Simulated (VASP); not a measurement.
## Rb2Te (Fm-3m): band edges, masses and strain

Aim: the gap of Rb2Te, the masses at its band edges and their response to strain. The start is a computed cell from the Materials Project.

Calculated with VASP 6.6.1; LDA; plane waves and PAW (Rb_sv, Te), in the first sound run; inputs show where later runs differ.

Most raw output is cut from this account.

## (1) The structure

The structure is cubic, space group Fm-3m (No. 225). Conventional cell: a = 8.562 Å, b = 8.562 Å, c = 8.562 Å, α = 90.00°, β = 90.00°, γ = 90.00°. Nearest to Rb lie 4 Te at 3.71 Å. Nearest to Te lie 8 Rb at 3.71 Å. Farther neighbours and most contacts between anions are not listed.

As a file:

```cif
data_structure
_symmetry_space_group_name_H-M 'P 1'
_symmetry_Int_Tables_number 1
_cell_length_a 6.0544
_cell_length_b 6.0544
_cell_length_c 6.0544
_cell_angle_alpha 60.000
_cell_angle_beta 60.000
_cell_angle_gamma 60.000
_cell_volume 156.93
loop_
_atom_site_label
_atom_site_type_symbol
_atom_site_fract_x
_atom_site_fract_y
_atom_site_fract_z
_atom_site_occupancy
Rb1 Rb 0.25000 0.25000 0.25000 1
Rb2 Rb 0.75000 0.75000 0.75000 1
Te3 Te 0.00000 0.00000 0.00000 1
```

## (2) Relaxation of the atoms

The cell is kept as given; the atoms are relaxed first, so that no residual force shifts the band edges.

INCAR reads:

```
SYSTEM = Rb2Te
PREC = Accurate
ENCUT = 400
EDIFF = 1E-06
NELM = 100
ISMEAR = 0
SIGMA = 0.02
LREAL = .FALSE.
ALGO = Normal
GGA = CA
NBANDS = 18
LORBIT = 11
LWAVE = .FALSE.
LCHARG = .FALSE.
KPAR = 4
IBRION = 2
NSW = 40
ISIF = 2
EDIFFG = -0.005
```

POSCAR reads:

```
Rb2Te
1.0
    0.0000000000      4.2811040000      4.2811040000
    4.2811040000      0.0000000000      4.2811040000
    4.2811040000      4.2811040000      0.0000000000
Rb Te
2 1
Direct
    0.2500000000      0.2500000000      0.2500000000
    0.7500000000      0.7500000000      0.7500000000
    0.0000000000      0.0000000000      0.0000000000
```

KPOINTS reads:

```
Automatic mesh
0
Gamma
6 6 6
0 0 0
```

Potentials, in the order of the species: Rb_sv and Te (LDA family, release 64).

On the command line:

```bash
$ mpirun -np 4 vasp_std
```

Elapsed: 5 s, on 4 MPI ranks of Intel Xeon 6975P-C (Granite Rapids), shared host; peak memory 0.79 GiB.

The gap is read on the k-mesh alone, so it is an upper bound where the band edges lie off the mesh. The run keeps the 48 symmetry operations of its start, so it cannot find a distortion of lower symmetry.

The forces vanish from the start, and no atom moves.

This step gave:

```yaml
scf_cycles: 15
electrons: 24
bands: 18
irreducible_k_points: 16
symmetry_operations: 48
free_energy_toten: -8.916 eV
fermi_energy: -0.1633 eV
pressure: -1.234 GPa
metallic: no
valence_top_at_k: 0.5, 0.5, 0
conduction_bottom_at_k: 0, 0, 0
least_direct_gap_at_k: 0, 0, 0
gap_on_the_k_mesh: 1.662 eV
least_direct_gap_on_the_k_mesh: 1.867 eV
```

## (3) Bands on a dense mesh

A dense even mesh and a path are solved together, since either alone can miss a band edge.

INCAR: that of step 2 with these lines changed.

```diff
@@ -10,3 +10,3 @@
 GGA = CA
-NBANDS = 18
+NBANDS = 25
 LORBIT = 11
@@ -15,5 +15,2 @@
 KPAR = 4
-IBRION = 2
-NSW = 40
 ISIF = 2
-EDIFFG = -0.005
```

POSCAR is that of step 2.

KPOINTS reads:

```
Automatic mesh
0
Gamma
8 8 8
0 0 0
```

KPOINTS_OPT reads:

```
Line mode
24
Line-mode
Reciprocal
  0.00000000   0.00000000   0.00000000 GAMMA
  0.50000000   0.00000000   0.50000000 X

  0.50000000   0.00000000   0.50000000 X
  0.50000000   0.25000000   0.75000000 W

  0.50000000   0.25000000   0.75000000 W
  0.37500000   0.37500000   0.75000000 K

  0.37500000   0.37500000   0.75000000 K
  0.00000000   0.00000000   0.00000000 GAMMA

  0.00000000   0.00000000   0.00000000 GAMMA
  0.50000000   0.50000000   0.50000000 L

  0.50000000   0.50000000   0.50000000 L
  0.62500000   0.25000000   0.62500000 U

  0.62500000   0.25000000   0.62500000 U
  0.50000000   0.25000000   0.75000000 W

  0.50000000   0.25000000   0.75000000 W
  0.50000000   0.50000000   0.50000000 L

  0.50000000   0.50000000   0.50000000 L
  0.37500000   0.37500000   0.75000000 K

  0.62500000   0.25000000   0.62500000 U
  0.50000000   0.00000000   0.50000000 X
```

On the command line:

```bash
$ mpirun -np 4 vasp_std
```

The job ended after 50 s (4 MPI ranks; peak memory 1.1 GiB; 3.3 min of CPU time).

This step gave:

* bands: 25
* irreducible k-points: 29
* Fermi energy: -0.1222 eV
* least gap on mesh and path: 1.662 eV
* least direct gap on mesh and path: 1.868 eV

The electronic bands at the labelled points (eV, zero at the valence-band top; v1 is the highest filled band, c1 the lowest empty one):

| point | v4 | v3 | v2 | v1 | c1 | c2 | c3 | c4 |
| --- | --- | --- | --- | --- | --- | --- | --- | --- |
| Γ | -8.60 | -0.21 | -0.21 | -0.21 | 1.66 | 4.24 | 4.24 | 6.20 |
| 0.48 of the way | -8.47 | -0.60 | -0.11 | -0.11 | 2.86 | 3.86 | 4.58 | 4.89 |
| X | -8.36 | -0.80 | 0.00 | 0.00 | 2.84 | 3.77 | 5.18 | 5.42 |
| 0.48 of the way | -8.36 | -0.70 | -0.12 | 0.00 | 2.91 | 3.92 | 4.98 | 5.40 |
| W | -8.36 | -0.42 | -0.42 | -0.01 | 3.01 | 4.38 | 4.38 | 5.26 |
| 0.48 of the way | -8.36 | -0.55 | -0.29 | -0.01 | 3.01 | 4.14 | 4.68 | 5.26 |
| K | -8.36 | -0.60 | -0.22 | -0.02 | 3.02 | 4.02 | 4.97 | 5.27 |
| 0.48 of the way | -8.45 | -0.53 | -0.17 | -0.12 | 3.05 | 4.14 | 4.36 | 5.14 |
| Γ | -8.60 | -0.21 | -0.21 | -0.21 | 1.66 | 4.24 | 4.24 | 6.20 |
| 0.48 of the way | -8.50 | -0.49 | -0.15 | -0.15 | 2.57 | 4.33 | 4.33 | 5.19 |
| L | -8.40 | -0.62 | -0.08 | -0.08 | 3.55 | 3.94 | 4.54 | 4.54 |
| 0.48 of the way | -8.38 | -0.55 | -0.21 | -0.06 | 3.44 | 3.89 | 4.72 | 4.72 |
| U | -8.36 | -0.60 | -0.22 | -0.02 | 3.02 | 4.02 | 4.97 | 5.27 |
| 0.52 of the way | -8.36 | -0.55 | -0.29 | -0.01 | 3.01 | 4.14 | 4.68 | 5.26 |
| W | -8.36 | -0.42 | -0.42 | -0.01 | 3.01 | 4.38 | 4.38 | 5.26 |
| 0.52 of the way | -8.38 | -0.53 | -0.25 | -0.05 | 3.36 | 3.99 | 4.66 | 4.78 |
| L | -8.40 | -0.62 | -0.08 | -0.08 | 3.55 | 3.94 | 4.54 | 4.54 |
| 0.48 of the way | -8.38 | -0.55 | -0.21 | -0.06 | 3.44 | 3.89 | 4.72 | 4.72 |
| K | -8.36 | -0.60 | -0.22 | -0.02 | 3.02 | 4.02 | 4.97 | 5.27 |
| jump to U | -8.36 | -0.60 | -0.22 | -0.02 | 3.02 | 4.02 | 4.97 | 5.27 |
| 0.48 of the way | -8.36 | -0.74 | -0.07 | -0.01 | 2.89 | 3.85 | 5.21 | 5.23 |
| X | -8.36 | -0.80 | 0.00 | 0.00 | 2.84 | 3.77 | 5.18 | 5.42 |

Of the projections kept (Rb, Te), the largest for each band there; the rest of the weight can lie on other orbitals:

| point | v4 | v3 | v2 | v1 | c1 | c2 | c3 | c4 |
| --- | --- | --- | --- | --- | --- | --- | --- | --- |
| Γ | Te 0.99 | Te 0.93 | Te 0.93 | Te 0.93 | Te 0.52 | Rb 0.90 | Rb 0.90 | Rb 0.62 |
| X | Te 0.89 | Te 0.90 | Te 0.91 | Te 0.91 | Rb 0.90 | Rb 0.88 | Rb 1.00 | Te 0.71 |
| W | Te 0.89 | Te 0.90 | Te 0.90 | Te 0.90 | Rb 0.82 | Rb 0.63 | Rb 0.63 | Rb 0.85 |
| K | Te 0.89 | Te 0.90 | Te 0.89 | Te 0.91 | Rb 0.80 | Rb 0.71 | Te 0.56 | Rb 0.86 |
| Γ | Te 0.99 | Te 0.93 | Te 0.93 | Te 0.93 | Te 0.52 | Rb 0.90 | Rb 0.90 | Rb 0.62 |
| L | Te 0.90 | Te 0.87 | Te 0.92 | Te 0.92 | Rb 0.67 | Te 0.62 | Rb 0.87 | Rb 0.87 |

At this level the gap is 1.66 eV.

The path shows an indirect gap of 1.66 eV (valence top at X, conduction bottom at Γ). The least direct gap is 1.87 eV.

## (4) Effective masses

Masses follow from the curvature at each edge; two step lengths test the parabola and the numerical noise.

INCAR reads:

```
SYSTEM = Rb2Te
PREC = Accurate
ENCUT = 400
EDIFF = 1E-08
NELM = 100
ISMEAR = 0
SIGMA = 0.02
LREAL = .FALSE.
ALGO = Normal
GGA = CA
NBANDS = 18
LORBIT = 11
LWAVE = .FALSE.
LCHARG = .FALSE.
KPAR = 4
```

POSCAR is that of step 3.

KPOINTS reads:

```
Automatic mesh
0
Gamma
6 6 6
0 0 0
```

KPOINTS_OPT reads:

```
points round the band edges
26
Reciprocal
  0.5000000000   0.5000000000   0.0000000000 1
  0.0000000000   0.0000000000   0.0000000000 1
  0.5000000000   0.4945491291  -0.0054508709 1
  0.5000000000   0.5054508709   0.0054508709 1
  0.4945491291   0.5000000000  -0.0054508709 1
  0.5054508709   0.5000000000   0.0054508709 1
  0.4945491291   0.4945491291   0.0000000000 1
  0.5054508709   0.5054508709   0.0000000000 1
  0.5000000000   0.4795592341  -0.0204407659 1
  0.5000000000   0.5204407659   0.0204407659 1
  0.4795592341   0.5000000000  -0.0204407659 1
  0.5204407659   0.5000000000   0.0204407659 1
  0.4795592341   0.4795592341   0.0000000000 1
  0.5204407659   0.5204407659   0.0000000000 1
 -0.0000000000  -0.0054508709  -0.0054508709 1
  0.0000000000   0.0054508709   0.0054508709 1
 -0.0054508709   0.0000000000  -0.0054508709 1
  0.0054508709   0.0000000000   0.0054508709 1
 -0.0054508709  -0.0054508709   0.0000000000 1
  0.0054508709   0.0054508709   0.0000000000 1
 -0.0000000000  -0.0204407659  -0.0204407659 1
  0.0000000000   0.0204407659   0.0204407659 1
 -0.0204407659   0.0000000000  -0.0204407659 1
  0.0204407659   0.0000000000   0.0204407659 1
 -0.0204407659  -0.0204407659   0.0000000000 1
  0.0204407659   0.0204407659   0.0000000000 1
```

On the command line:

```bash
$ mpirun -np 4 vasp_std
```

It took 9.6 s on 4 MPI ranks; peak memory 0.85 GiB.

Numbers from this step:

* SCF cycles: 17
* bands: 18
* irreducible k-points: 16
* Fermi energy: -0.1633 eV

Central differences; holes have negative curvature. Effective masses along the Cartesian axes:

| edge | band from the gap | direction | step (Å⁻¹) | mass (electron masses) |
| --- | --- | --- | --- | --- |
| VBM | -1 | x | 0.008 | -20.88 |
| VBM | -2 | x | 0.008 | -0.9126 |
| VBM | -1 | y | 0.008 | -20.88 |
| VBM | -2 | y | 0.008 | -0.9126 |
| VBM | -1 | z | 0.008 | -4.306 |
| VBM | -2 | z | 0.008 | -4.306 |
| VBM | -1 | x | 0.03 | -21 |
| VBM | -2 | x | 0.03 | -0.9144 |
| VBM | -1 | y | 0.03 | -21 |
| VBM | -2 | y | 0.03 | -0.9144 |
| VBM | -1 | z | 0.03 | -4.308 |
| VBM | -2 | z | 0.03 | -4.308 |
| CBM | 1 | x | 0.008 | 0.2797 |
| CBM | 1 | y | 0.008 | 0.2797 |
| CBM | 1 | z | 0.008 | 0.2797 |
| CBM | 1 | x | 0.03 | 0.2809 |
| CBM | 1 | y | 0.03 | 0.2809 |
| CBM | 1 | z | 0.03 | 0.2809 |

The run ends at a pressure of -1.23 GPa.

## (5) Bands with spin-orbit coupling

This step: LDA, spin-orbit coupling; plane waves and PAW (Rb_sv, Te) (VASP 6.6.1).

Spin-orbit coupling can split and shift the band edges, more so for heavy elements, so the bands are solved again with spinors.

INCAR reads:

```
SYSTEM = Rb2Te
PREC = Accurate
ENCUT = 400
EDIFF = 1E-06
NELM = 100
ISMEAR = 0
SIGMA = 0.02
LREAL = .FALSE.
ALGO = Normal
GGA = CA
LNONCOLLINEAR = .TRUE.
MAGMOM = 0 0 0 0 0 0 0 0 0
NBANDS = 36
GGA_COMPAT = .FALSE.
LASPH = .TRUE.
LSORBIT = .TRUE.
LORBIT = 11
LWAVE = .FALSE.
LCHARG = .FALSE.
KPAR = 4
ISIF = 2
```

POSCAR is that of step 4.

KPOINTS is that of step 4.

KPOINTS_OPT reads:

```
Line mode
16
Line-mode
Reciprocal
  0.00000000   0.00000000   0.00000000 GAMMA
  0.50000000   0.00000000   0.50000000 X

  0.50000000   0.00000000   0.50000000 X
  0.50000000   0.25000000   0.75000000 W

  0.50000000   0.25000000   0.75000000 W
  0.37500000   0.37500000   0.75000000 K

  0.37500000   0.37500000   0.75000000 K
  0.00000000   0.00000000   0.00000000 GAMMA

  0.00000000   0.00000000   0.00000000 GAMMA
  0.50000000   0.50000000   0.50000000 L

  0.50000000   0.50000000   0.50000000 L
  0.62500000   0.25000000   0.62500000 U

  0.62500000   0.25000000   0.62500000 U
  0.50000000   0.25000000   0.75000000 W

  0.50000000   0.25000000   0.75000000 W
  0.50000000   0.50000000   0.50000000 L

  0.50000000   0.50000000   0.50000000 L
  0.37500000   0.37500000   0.75000000 K

  0.62500000   0.25000000   0.62500000 U
  0.50000000   0.00000000   0.50000000 X
```

On the command line:

```bash
$ mpirun -np 4 vasp_ncl
```

The job ended after 2.3 min (4 MPI ranks; peak memory 1.9 GiB; 9.3 min of CPU time).

Numbers from this step:

```
SCF cycles                        : 15
bands                             : 36
free energy (TOTEN)               : -9.074 eV
Fermi energy                      : -0.0141 eV
pressure                          : -1.224 GPa
least gap on mesh and path        : 1.475 eV
least direct gap on mesh and path : 1.673 eV
valence top at k                  : 0.5, 0, 0.5
```

The spin moment in the PAW sphere vanishes on all atoms.

On-site spin-orbit energy by atom:

| atom | on-site spin-orbit energy (eV) |
| --- | --- |
| Rb1 | -0.058 |
| Rb2 | -0.058 |
| Te3 | -0.203 |

Electronic bands along the path, in eV, zero at the valence-band top; v1 is the highest filled band, c1 the lowest empty one:

| point | v4 | v3 | v2 | v1 | c1 | c2 | c3 | c4 |
| --- | --- | --- | --- | --- | --- | --- | --- | --- |
| Γ | -0.20 | -0.20 | -0.20 | -0.20 | 1.48 | 1.48 | 4.05 | 4.05 |
| 0.53 of the way | -0.36 | -0.36 | -0.09 | -0.09 | 2.83 | 2.83 | 3.64 | 3.64 |
| X | -0.31 | -0.31 | 0.00 | 0.00 | 2.65 | 2.65 | 3.58 | 3.58 |
| 0.47 of the way | -0.35 | -0.35 | -0.05 | -0.05 | 2.72 | 2.72 | 3.73 | 3.73 |
| W | -0.44 | -0.44 | -0.11 | -0.11 | 2.82 | 2.82 | 4.15 | 4.15 |
| 0.53 of the way | -0.41 | -0.41 | -0.10 | -0.10 | 2.83 | 2.83 | 3.92 | 3.92 |
| K | -0.39 | -0.39 | -0.09 | -0.09 | 2.83 | 2.83 | 3.83 | 3.83 |
| 0.53 of the way | -0.37 | -0.37 | -0.14 | -0.14 | 2.68 | 2.68 | 4.02 | 4.02 |
| Γ | -0.20 | -0.20 | -0.20 | -0.20 | 1.48 | 1.48 | 4.05 | 4.05 |
| 0.47 of the way | -0.36 | -0.36 | -0.14 | -0.14 | 2.35 | 2.35 | 4.13 | 4.13 |
| L | -0.37 | -0.37 | -0.06 | -0.06 | 3.37 | 3.37 | 3.76 | 3.76 |
| 0.47 of the way | -0.39 | -0.39 | -0.11 | -0.11 | 3.27 | 3.27 | 3.69 | 3.69 |
| U | -0.39 | -0.39 | -0.09 | -0.09 | 2.83 | 2.83 | 3.83 | 3.83 |
| 0.47 of the way | -0.41 | -0.41 | -0.10 | -0.10 | 2.83 | 2.83 | 3.92 | 3.92 |
| W | -0.44 | -0.44 | -0.11 | -0.11 | 2.82 | 2.82 | 4.15 | 4.15 |
| 0.47 of the way | -0.41 | -0.41 | -0.12 | -0.12 | 3.11 | 3.11 | 3.88 | 3.88 |
| L | -0.37 | -0.37 | -0.06 | -0.06 | 3.37 | 3.37 | 3.76 | 3.76 |
| 0.47 of the way | -0.39 | -0.39 | -0.11 | -0.11 | 3.27 | 3.27 | 3.69 | 3.69 |
| K | -0.39 | -0.39 | -0.09 | -0.09 | 2.83 | 2.83 | 3.83 | 3.83 |
| jump to U | -0.39 | -0.39 | -0.09 | -0.09 | 2.83 | 2.83 | 3.83 | 3.83 |
| 0.47 of the way | -0.33 | -0.33 | -0.04 | -0.04 | 2.70 | 2.70 | 3.67 | 3.67 |
| X | -0.31 | -0.31 | 0.00 | 0.00 | 2.65 | 2.65 | 3.58 | 3.58 |

Of the projections kept (Rb, Te), the largest for each band there; the rest of the weight can lie on other orbitals:

| point | v4 | v3 | v2 | v1 | c1 | c2 | c3 | c4 |
| --- | --- | --- | --- | --- | --- | --- | --- | --- |
| Γ | Te 0.92 | Te 0.92 | Te 0.92 | Te 0.92 | Te 0.52 | Te 0.52 | Rb 0.90 | Rb 0.90 |
| X | Te 0.90 | Te 0.90 | Te 0.90 | Te 0.90 | Rb 0.90 | Rb 0.90 | Rb 0.88 | Rb 0.88 |
| W | Te 0.89 | Te 0.89 | Te 0.90 | Te 0.90 | Rb 0.82 | Rb 0.82 | Rb 0.63 | Rb 0.63 |
| K | Te 0.89 | Te 0.89 | Te 0.90 | Te 0.90 | Rb 0.80 | Rb 0.80 | Rb 0.71 | Rb 0.71 |
| Γ | Te 0.92 | Te 0.92 | Te 0.92 | Te 0.92 | Te 0.52 | Te 0.52 | Rb 0.90 | Rb 0.90 |
| L | Te 0.91 | Te 0.91 | Te 0.91 | Te 0.91 | Rb 0.67 | Rb 0.67 | Te 0.62 | Te 0.62 |

## (6) Effective masses with spin-orbit coupling

The masses are taken again with the coupling, at the edges of the step before.

INCAR: that of step 5 with these lines changed.

```diff
@@ -3,3 +3,3 @@
 ENCUT = 400
-EDIFF = 1E-06
+EDIFF = 1E-08
 NELM = 100
@@ -20,2 +20 @@
 KPAR = 4
-ISIF = 2
```

POSCAR is that of step 5.

KPOINTS is that of step 5.

KPOINTS_OPT reads:

```
points round the band edges
26
Reciprocal
  0.5000000000   0.0000000000   0.5000000000 1
  0.0000000000   0.0000000000   0.0000000000 1
  0.5000000000  -0.0054508709   0.4945491291 1
  0.5000000000   0.0054508709   0.5054508709 1
  0.4945491291   0.0000000000   0.4945491291 1
  0.5054508709   0.0000000000   0.5054508709 1
  0.4945491291  -0.0054508709   0.5000000000 1
  0.5054508709   0.0054508709   0.5000000000 1
  0.5000000000  -0.0204407659   0.4795592341 1
  0.5000000000   0.0204407659   0.5204407659 1
  0.4795592341   0.0000000000   0.4795592341 1
  0.5204407659   0.0000000000   0.5204407659 1
  0.4795592341  -0.0204407659   0.5000000000 1
  0.5204407659   0.0204407659   0.5000000000 1
 -0.0000000000  -0.0054508709  -0.0054508709 1
  0.0000000000   0.0054508709   0.0054508709 1
 -0.0054508709   0.0000000000  -0.0054508709 1
  0.0054508709   0.0000000000   0.0054508709 1
 -0.0054508709  -0.0054508709   0.0000000000 1
  0.0054508709   0.0054508709   0.0000000000 1
 -0.0000000000  -0.0204407659  -0.0204407659 1
  0.0000000000   0.0204407659   0.0204407659 1
 -0.0204407659   0.0000000000  -0.0204407659 1
  0.0204407659   0.0000000000   0.0204407659 1
 -0.0204407659  -0.0204407659   0.0000000000 1
  0.0204407659   0.0204407659   0.0000000000 1
```

On the command line:

```bash
$ mpirun -np 4 vasp_ncl
```

Run time: 54 s. Hardware: 4 MPI ranks; peak memory 1.8 GiB.

This step gave:

```yaml
scf_cycles: 18
fermi_energy: -0.0265 eV
pressure: -1.221 GPa
```

The spin moment in the PAW sphere vanishes on all atoms.

On-site spin-orbit energy by atom:

| atom | on-site spin-orbit energy (eV) |
| --- | --- |
| Rb1 | -0.058 |
| Rb2 | -0.058 |
| Te3 | -0.203 |

Central differences; holes have negative curvature. Effective masses along the Cartesian axes:

| edge | band from the gap | direction | step (Å⁻¹) | mass (electron masses) |
| --- | --- | --- | --- | --- |
| VBM | -1 | x | 0.008 | -1.637 |
| VBM | -2 | x | 0.008 | -1.637 |
| VBM | -1 | y | 0.008 | -4.508 |
| VBM | -2 | y | 0.008 | -4.508 |
| VBM | -1 | z | 0.008 | -1.637 |
| VBM | -2 | z | 0.008 | -1.637 |
| VBM | -1 | x | 0.03 | -1.648 |
| VBM | -2 | x | 0.03 | -1.648 |
| VBM | -1 | y | 0.03 | -4.511 |
| VBM | -2 | y | 0.03 | -4.511 |
| VBM | -1 | z | 0.03 | -1.648 |
| VBM | -2 | z | 0.03 | -1.648 |
| CBM | 1 | x | 0.008 | 0.2764 |
| CBM | 2 | x | 0.008 | 0.2764 |
| CBM | 1 | y | 0.008 | 0.2764 |
| CBM | 2 | y | 0.008 | 0.2764 |
| CBM | 1 | z | 0.008 | 0.2764 |
| CBM | 2 | z | 0.008 | 0.2764 |
| CBM | 1 | x | 0.03 | 0.2776 |
| CBM | 2 | x | 0.03 | 0.2776 |
| CBM | 1 | y | 0.03 | 0.2776 |
| CBM | 2 | y | 0.03 | 0.2776 |
| CBM | 1 | z | 0.03 | 0.2776 |
| CBM | 2 | z | 0.03 | 0.2776 |

## (7) Dielectric tensor, Born charges and zone-centre modes

This step: LDA; plane waves and PAW (Rb_sv, Te) (VASP 6.6.1).

Perturbation theory gives the screening, the Born charges and the zone-centre modes; it wants a tight threshold.

INCAR reads:

```
SYSTEM = Rb2Te
PREC = Accurate
ENCUT = 400
EDIFF = 1E-08
NELM = 100
ISMEAR = 0
SIGMA = 0.02
LREAL = .FALSE.
ALGO = Normal
GGA = CA
NBANDS = 18
LORBIT = 11
LWAVE = .FALSE.
LCHARG = .FALSE.
KPAR = 4
IBRION = 8
LEPSILON = .TRUE.
```

POSCAR is that of step 6.

KPOINTS reads:

```
Automatic mesh
0
Gamma
8 8 8
0 0 0
```

On the command line:

```bash
$ mpirun -np 4 vasp_std
```

The job ended after 3.4 min (4 MPI ranks; peak memory 2.2 GiB; 13 min of CPU time).

Energies printed during the response cycles are not total energies of the cell. The dielectric response converges more slowly with the mesh than energies do, so tensor and charges may still move on a finer one.

This step gave:

```
bands                     : 18
irreducible k-points      : 29
pressure of the cell      : -1.234 GPa
largest force of the cell : 0 eV/Å
Fermi energy              : -0.1646 eV
valence top at k          : 0.5, 0.5, 0
```

Electronic dielectric tensor with local fields:

```
3.57 0.00 0.00
0.00 3.57 0.00
0.00 0.00 3.57
```

Ionic part of the static dielectric tensor:

```
3.07 0.00 0.00
0.00 3.07 0.00
0.00 0.00 3.07
```

Born effective charge (e), principal values of the symmetric part by kind of site:

| atom | atoms with these values | low | middle | high | mean |
| --- | --- | --- | --- | --- | --- |
| Rb1 | 2 | 0.98 | 0.98 | 0.98 | 0.98 |
| Te3 | 1 | -1.96 | -1.96 | -1.96 | -1.96 |

In full for Te3:

```
-1.96  0.00  0.00
 0.00 -1.96  0.00
 0.00  0.00 -1.96
```

Infrared lines, with heights relative to the strongest:

| position (cm⁻¹) | lines merged | squared mode dipole, relative |
| --- | --- | --- |
| 65 | 3 | 0.0 |
| 73 | 3 | 100 |

Transverse limit, no LO-TO splitting. The modes at Γ (shares of kinetic energy by element, %):

| mode | frequency (cm⁻¹) | symmetry | IR | Rb % | Te % |
| --- | --- | --- | --- | --- | --- |
| 1 | -0.1 | acoustic | 4.5e-8 | 57 | 43 |
| 2 | -0.1 | acoustic | 4.5e-8 | 57 | 43 |
| 3 | -0.1 | acoustic | 4.5e-8 | 57 | 43 |
| 4 | 65.3 | T2g | 0 | 100 | 0 |
| 5 | 65.3 | T2g | 0 | 100 | 0 |
| 6 | 65.3 | T2g | 0 | 100 | 0 |
| 7 | 73.1 | T1u | 0.052 | 43 | 57 |
| 8 | 73.1 | T1u | 0.052 | 43 | 57 |
| 9 | 73.1 | T1u | 0.052 | 43 | 57 |

Displacements in mode 4 (65.3 cm⁻¹), the largest set to 1:
```
Rb1 -0.27  0.33  1.00
Rb2  0.27 -0.33 -1.00
Te3  0.00  0.00  0.00
```

Displacements in mode 8 (73.1 cm⁻¹), the largest set to 1:
```
Rb1  0.21 -0.32 -0.75
Rb2  0.21 -0.32 -0.75
Te3 -0.29  0.43  1.00
```

(Part 1 of 3 ends here.)

[Lines on the potential files, build, host, timing and source positions are cut from VASP's logs without a mark.]

[Logs are printed without paths, hosts, clocks, repeated set-up lines and the standing remarks that a program may print on its own settings, such as how far it seeks lower states.]

[Hosts, paths, dates, database ids (printed as entryN), source tags and the programs' standing remarks are cut or masked in the printed files.]

[In band tables of VASP the shares of atoms and orbitals are scaled to a sum of 1 inside the atoms' spheres.]

[Gaps and slopes under strain along one axis are those of the sampled path and mesh points; where strain splits equal valleys, another of them can be the edge.]
